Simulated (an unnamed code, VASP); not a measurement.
# InS: VASP beside the unnamed code, part 2 of 2

Aim: how closely do two programs agree when they are given the same cell, functional and k mesh? The cell is taken from a series of runs on this material, whose earlier steps may have relaxed, scaled, displaced or heated it; both programs get it as it stands.

VASP 6.6.1 and the unnamed code.

So far: The structure; VASP: dielectric response, PBEsol.

### 3. The unnamed code: dielectric response, PBEsol

Level of this step: the unnamed code beside VASP: Kohn-Sham DFT, plane waves, PBEsol (unnamed code).

Unnamed-code runs on norm-conserving files, of PseudoDojo where its log says so.

The same cell, functional and mesh now go to the unnamed code, which takes its cutoff from its data sets.

Contents of input.yaml:

```yaml
crystal:
  lattice:
    - [4.443, 0.0, 0.0]
    - [0.0, 10.642, 0.0]
    - [0.0, 0.0, 3.94]
  atoms:
    - { symbol: In, position: [0.375, 0.621, 0.5] }
    - { symbol: In, position: [0.625, 0.379, 0.5] }
    - { symbol: In, position: [0.875, 0.879, 0.0] }
    - { symbol: In, position: [0.125, 0.121, 0.0] }
    - { symbol: S, position: [0.505, 0.855, 0.5] }
    - { symbol: S, position: [0.495, 0.145, 0.5] }
    - { symbol: S, position: [0.005, 0.645, 0.0] }
    - { symbol: S, position: [0.995, 0.355, 0.0] }
kpoints:
  mp_grid: { grid: [5, 2, 6] }
scf:
  occupations: { method: fixed }
hamiltonian:
  xc: pbesol
  pseudopotentials: { kind: nc }
dielectric: {}
```

Command:

```console
$ dft run input.yaml --threads 4 --pin off --max-ram 16384MiB --backend cpu --events-out ev --progress --plain --runs-dir out
```

Numbers of over 12 decimals in the logs are rounded to 6 here.

Output:

```text
Engine: dft, aarch64-unknown-linux-gnu
Pseudopotentials: kind: nc
Pseudopotential: In, nc, valence charge 13, recommended cutoff 952.398519 eV (normal), In.nc.paw (PseudoDojo's, or run here from an input of PseudoDojo's: the run reads no file of this project's for it)
Pseudopotential: S, nc, valence charge 6, recommended cutoff 707.496042 eV (normal), S.nc.paw (PseudoDojo's, or run here from an input of PseudoDojo's: the run reads no file of this project's for it)
Functional definition: PBEsol
  exchange = pbesol_x
  correlation = pbesol_c
Crystal: 8 atoms, lattice volume = 186.293 Å³
Basis set: ecut = 952.398519 eV, 12369 PW (Γ), exchange–correlation on 96×216×80 points (8 copies of the dense FFT grid, shifted against one another)
Bands: 46, of which v1, the nominal top of the filled ones, is band 38 counted from 1 (37 counted from 0)
Symmetry: 8 space group operations
k-points: 32 of 60 (irreducible under 1 space group operation, time reversal used)
Non-local potential: In, projectors of the file, l = 0: 2, l = 1: 2, l = 2: 2
Non-local potential: S, projectors of the file, l = 0: 2, l = 1: 2, l = 2: 2
Initial density: superposition of atomic densities (chi_scale 0.1, normalization cell, long waves kept (reshape's long-wave potential 0.01 eV rms))
Initial wavefunctions: pseudopotential atomic-orbital guess
Functional: x = pbesol(κ = 0.804, μ = 0.123457), c = pbesol(β = 0.046)
SCF iter   1: F=—  HF=-8419.804496 eV  |F-HF|=—  |Δ(HF+E_count)|=         —  Δρ=2.68e-2  dr2=1.30e0  ethr=3.10e-3  ⟨swp⟩=5.1  Hψ=4965  notcnv=0  defer=170
preconditioner: auto → Resta (q_TF=auto, 2.350 Å⁻¹)  ε∞=4.1  [insulator: Δε(μ)=1.075 eV  Ē_g=13.469 eV  n_scr=42 (ndim 8)  ℏωp=23.7 eV  f_vac=0.000  ε∞_Penn≈4.1]
SCF iter   2: F=—  HF=-8419.548556 eV  |F-HF|=—  |Δ(HF+E_count)|=   2.56e-1  Δρ=1.44e-2  dr2=3.74e-1  ethr=1.71e-3  ⟨swp⟩=1.9  Hψ=1823  notcnv=0  defer=173
SCF iter   3: F=—  HF=-8419.487804 eV  |F-HF|=—  |Δ(HF+E_count)|=   6.08e-2  Δρ=2.44e-3  dr2=9.39e-3  ethr=4.92e-4  ⟨swp⟩=2.9  Hψ=2942  notcnv=0  defer=192
SCF iter   4: F=—  HF=-8419.488433 eV  |F-HF|=—  |Δ(HF+E_count)|=   6.29e-4  Δρ=9.37e-4  dr2=1.81e-3  ethr=1.24e-5  ⟨swp⟩=3.7  Hψ=2754  notcnv=0  defer=192
SCF iter   5: F=—  HF=-8419.488095 eV  |F-HF|=—  |Δ(HF+E_count)|=   3.38e-4  Δρ=2.09e-4  dr2=8.24e-5  ethr=2.38e-6  ⟨swp⟩=2.2  Hψ=2661  notcnv=0  defer=192
SCF iter   6: F=—  HF=-8419.488160 eV  |F-HF|=—  |Δ(HF+E_count)|=   6.49e-5  Δρ=8.40e-5  dr2=1.15e-5  ethr=1.08e-7  ⟨swp⟩=3.4  Hψ=3465  notcnv=0  defer=192
SCF iter   7: F=—  HF=-8419.488165 eV  |F-HF|=—  |Δ(HF+E_count)|=   5.17e-6  Δρ=1.45e-5  dr2=2.23e-7  ethr=1.52e-8  ⟨swp⟩=2.6  Hψ=3007  notcnv=0  defer=189
SCF iter   8: F=—  HF=-8419.488219 eV  |F-HF|=—  |Δ(HF+E_count)|=   5.43e-5  Δρ=4.20e-6  dr2=1.93e-8  ethr=2.94e-10  ⟨swp⟩=2.9  Hψ=2971  notcnv=0  defer=166
SCF iter   9: F=—  HF=-8419.488219 eV  |F-HF|=—  |Δ(HF+E_count)|=   4.29e-9  Δρ=1.01e-6  dr2=1.44e-9  ethr=2.54e-11  ⟨swp⟩=2.9  Hψ=2978  notcnv=0  defer=166
SCF iter  10: F=—  HF=-8419.488219 eV  |F-HF|=—  |Δ(HF+E_count)|=  3.37e-10  Δρ=2.17e-7  dr2=1.07e-10  ethr=1.90e-12  ⟨swp⟩=3.2  Hψ=3367  notcnv=0  defer=166
SCF iter  11: F=-8419.488219 eV  HF=-8419.488219 eV  |F-HF|=0.00e0  |Δ(HF+E_count)|=  1.46e-11  Δρ=6.40e-8  dr2=7.85e-12  ethr=1.00e-12  ⟨swp⟩=15.7  Hψ=7904  notcnv=0
SCF 1 converged in 11 iterations: F = -8419.488219 eV  dr2 = 7.85e-12
NSCF: frozen V_eff on 4 k-points
DFPT response loops at Γ: preconditioner auto → Resta (q_TF=auto, 2.350 Å⁻¹)  ε∞=8.1 (no band partly filled); β = 1.00, the filter's whole step (`scf.mixing.beta` (0.50) is not read by the response loops at its default; to damp them type it under 1.00, their step now; it binds the ground state too); Broyden in place of MSR1
── the response to a field inside a basis, on 12×6×12 k-points: an SCF that follows is theirs, and a resumed run solves both again ──
Bands: 39, of which v1, the nominal top of the filled ones, is band 38 counted from 1 (37 counted from 0)
k-points: 108
Initial density: handed on by an earlier stage of this run
Initial wavefunctions: pseudopotential atomic-orbital guess (no wavefunctions were taken with the density)
Eigensolver: Dense (108 Hₖ)
SCF iter   1: F=—  HF=-8419.191656 eV  |F-HF|=—  |Δ(HF+E_count)|=         —  Δρ=5.12e-4  dr2=1.75e-4  ethr=1.00e-1
preconditioner: auto → Resta (q_TF=auto, 2.350 Å⁻¹)  ε∞=5.2  [insulator: Δε(μ)=0.797 eV  Ē_g=11.640 eV  n_scr=42 (ndim 8)  ℏωp=23.7 eV  f_vac=0.000  ε∞_Penn≈5.2]
SCF iter   2: F=—  HF=-8419.191688 eV  |F-HF|=—  |Δ(HF+E_count)|=   3.24e-5  Δρ=2.73e-4  dr2=5.49e-5  ethr=2.30e-7
SCF iter   3: F=—  HF=-8419.191705 eV  |F-HF|=—  |Δ(HF+E_count)|=   1.68e-5  Δρ=2.49e-5  dr2=1.16e-6  ethr=7.23e-8
SCF iter   4: F=-8419.191705 eV  HF=-8419.191705 eV  |F-HF|=3.38e-8  |Δ(HF+E_count)|=   1.62e-7  Δρ=6.71e-6  dr2=6.55e-8  ethr=1.52e-9
SCF 1 converged in 4 iterations: F = -8419.191705 eV  dr2 = 6.55e-8
DFPT response loops at Γ: preconditioner auto → Resta (q_TF=auto, 2.350 Å⁻¹)  ε∞=8.7 (no band partly filled); β = 1.00, the filter's whole step (`scf.mixing.beta` (0.50) is not read by the response loops at its default; to damp them type it under 1.00, their step now; it binds the ground state too); Broyden in place of MSR1
SCF converged after 11 iterations
Free energy (F): -8419.488219 eV
Harris-Foulkes:  -8419.488219 eV  (|F-HF|=0.00e0)
Internal energy: -8419.488219 eV  (E = F + TS)
E sigma→0 (E₀):  -8419.488219 eV
Fermi energy:    7.911840 eV
--- Per-component energies (eV) ---
  E_band       = -152.906323
  E_kinetic    = 4975.608560
  E_local      = -5841.015551  (includes V_loc(G=0)·N_el)
  E_nonlocal   = -1443.377729
  E_hartree    = 1870.843088
  E_xc         = -2501.809419
  E_vxc        = -1585.807743  (∫ρ·V_xc dr)
  E_ewald      = -5479.737168
  E_smearing   = -0.000000  (= −TS)
  E_closure    = -0.000000  (closes the sum)
  Σ components = -8419.488219   (vs F -8419.488219, Δ=0.00e0)
--- Band table (eV; the first three rows and the last of 32) ---
  k-point 0: bands = [... 34 lower, 6.0100, 6.5031, 6.6244, 6.8820, 9.0602, 10.1846, 10.9085, 11.1789, ... 4 higher]
  k-point 1: bands = [... 34 lower, 6.2687, 6.5509, 6.6204, 6.7896, 9.6062, 10.2329, 11.0930, 11.3844, ... 4 higher]
  k-point 2: bands = [... 34 lower, 6.4830, 6.5737, 6.6246, 7.1130, 9.7295, 10.3513, 10.5593, 11.0913, ... 4 higher]
  k-point 31: bands = [... 34 lower, 6.4701, 6.4701, 7.3012, 7.3012, 9.9114, 9.9114, 10.8783, 10.8783, ... 4 higher]
--- Dielectric response (ions clamped): 3 representative field directions + reference, inside a basis on a mesh of 864 k-points (Σ response iterations 12) ---
  ε∞ (high-frequency dielectric tensor):
        9.538385     0.000000     0.000000
        0.000000    14.599253     0.000000
        0.000000     0.000000     9.534940
  Born effective charges Z* (e; rows j = field, columns β = displacement):
    site 0:
         2.60057    0.47831    0.00000
        -0.33243    2.88265    0.00000
         0.00000    0.00000    2.96096
    site 1:
         2.60057    0.47831    0.00000
        -0.33243    2.88265    0.00000
         0.00000    0.00000    2.96096
    site 2:
         2.60057   -0.47831    0.00000
         0.33243    2.88265    0.00000
         0.00000    0.00000    2.96096
    site 3:
         2.60057   -0.47831    0.00000
         0.33243    2.88265    0.00000
         0.00000    0.00000    2.96096
    site 4:
        -2.60057   -0.62099    0.00000
        -0.51945   -2.88265    0.00000
         0.00000    0.00000   -2.96096
    site 5:
        -2.60057   -0.62099    0.00000
        -0.51945   -2.88265    0.00000
         0.00000    0.00000   -2.96096
    site 6:
        -2.60057    0.62099    0.00000
         0.51945   -2.88265    0.00000
         0.00000    0.00000   -2.96096
    site 7:
        -2.60057    0.62099    0.00000
         0.51945   -2.88265    0.00000
         0.00000    0.00000   -2.96096
  Z* charge neutrality: 4.667e-2 e pre-enforcement
  solved inside a basis spanned on kpoints, on 12×6×12 k-points transformed towards the longest dipole: ε∞ is read to err by 1.1e-1, Z* by 3.9e-2 e (field_mesh: kpoints solves on kpoints); Z* is corrected for what the basis lacks
```

Elapsed: 5.1 min, on 4 threads of Arm Neoverse V1, shared host; peak memory 4.9 GiB.

In the SCF lines HF is the Harris–Foulkes energy and dr2 the Hartree energy of the density residual, in eV; the loop may stop once dr2 is under the threshold and the program's other checks hold. Hψ counts applications of the Hamiltonian.

### 4. Comparison

Known differences besides the potentials themselves: fixed occupations in the unnamed code, narrow Gaussian smearing in VASP; VASP's response is taken on the typed mesh, the unnamed code refines its own for the field response alone; the cutoff is 952.399 eV in the unnamed code and 400 eV in VASP. Total energies have different zeros and are not compared.

Both answers:

| quantity | unnamed code | VASP | difference |
| --- | --- | --- | --- |
| ε∞ xx | 9.54 | 10.06 | -5.19 % |
| ε∞ yy | 14.60 | 15.59 | -6.36 % |
| ε∞ zz | 9.53 | 9.52 | +0.15 % |

### 5. Summary of results

```json
{"difference in ε∞ yy (dielectric response, PBEsol)": "-6.4 %"}
```

What this shows: The difference in ε∞ yy is -6.4 % (dielectric response, PBEsol), beyond the 5 % picked in this series as the mark of a large difference. How closely two codes agree says nothing of how well the functional describes the real material.

[Lines on the potential files, build, host, timing and source positions are cut from VASP's logs without a mark.]

[Logs are printed without paths, hosts, clocks, repeated set-up lines and the standing remarks that a program may print on its own settings, such as how far it seeks lower states.]

[Hosts, paths, dates, database ids (printed as entryN), source tags and the programs' standing remarks are cut or masked in the printed files.]

[VASP runs that did not converge can be left out without a line of their own.]
